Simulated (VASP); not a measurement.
Write the native input for VASP 6.6.1 that does the following.

```
Task                   : single point
Functional             : PBE
Potentials or basis    : VASP PAW PBE potentials, release 64 (Si)
Cutoff                 : 520 eV
k mesh                 : 10 × 10 × 10
Occupations            : gaussian, width 0.05 eV
Spin                   : no spin polarisation
Dipole correction      : no
Further INCAR settings : ALGO = Normal; EDIFF = 1e-07; NBANDS = 16
```

The structure of Si lies in POSCAR:

```
Si
1.0
   -3.3457641741      3.3457641741      1.8339873432
    3.3457641741     -3.3457641741      1.8339873432
    3.3457641741      3.3457641741     -1.8339873432
Si
4
Direct
    0.1786098831      0.1786098831      0.3572197663
    0.8213901169      0.8213901169      0.6427802337
    0.1786098831      0.8213901169      0.0000000000
    0.8213901169      0.1786098831      0.0000000000
```

This cell differs from its parent crystal: strain -0.0500 x Voigt [0, 0, 1, 0, 0, 0].

The input as run:

INCAR

```
ALGO = Normal ; EDIFF = 1E-7
ENCUT = 520 ; GGA = PE
ISIF = 2 ; ISMEAR = 0
LASPH = T ; LCHARG = F
LREAL = F ; LWAVE = F
NBANDS = 16 ; NELM = 80
PREC = Accurate ; SIGMA = 0.05
```

KPOINTS

```
k-points
0
Gamma
  10 10 10
```

Potentials or basis: VASP PAW PBE potentials, release 64 (Si).

The run is started by

```bash
$ cat potpaw_PBE.64/Si/POTCAR > POTCAR
$ mpirun -np 1 vasp_std > vasp.out
```

It gave:

```
Pressure               : 5.0 GPa
Largest force          : 0.569 eV/Å
Band gap on the k mesh : 0.31 eV (least direct gap 0.99 eV)
```

Caveat: the cell differs from its parent crystal (strain -0.0500 x Voigt [0, 0, 1, 0, 0, 0]); the cell stands under pressure.

Wall time 2.1 min on 1 thread of Intel(R) Xeon(R) Platinum 8488C (Sapphire Rapids), with other jobs on the host, peak memory 0.27 GiB.
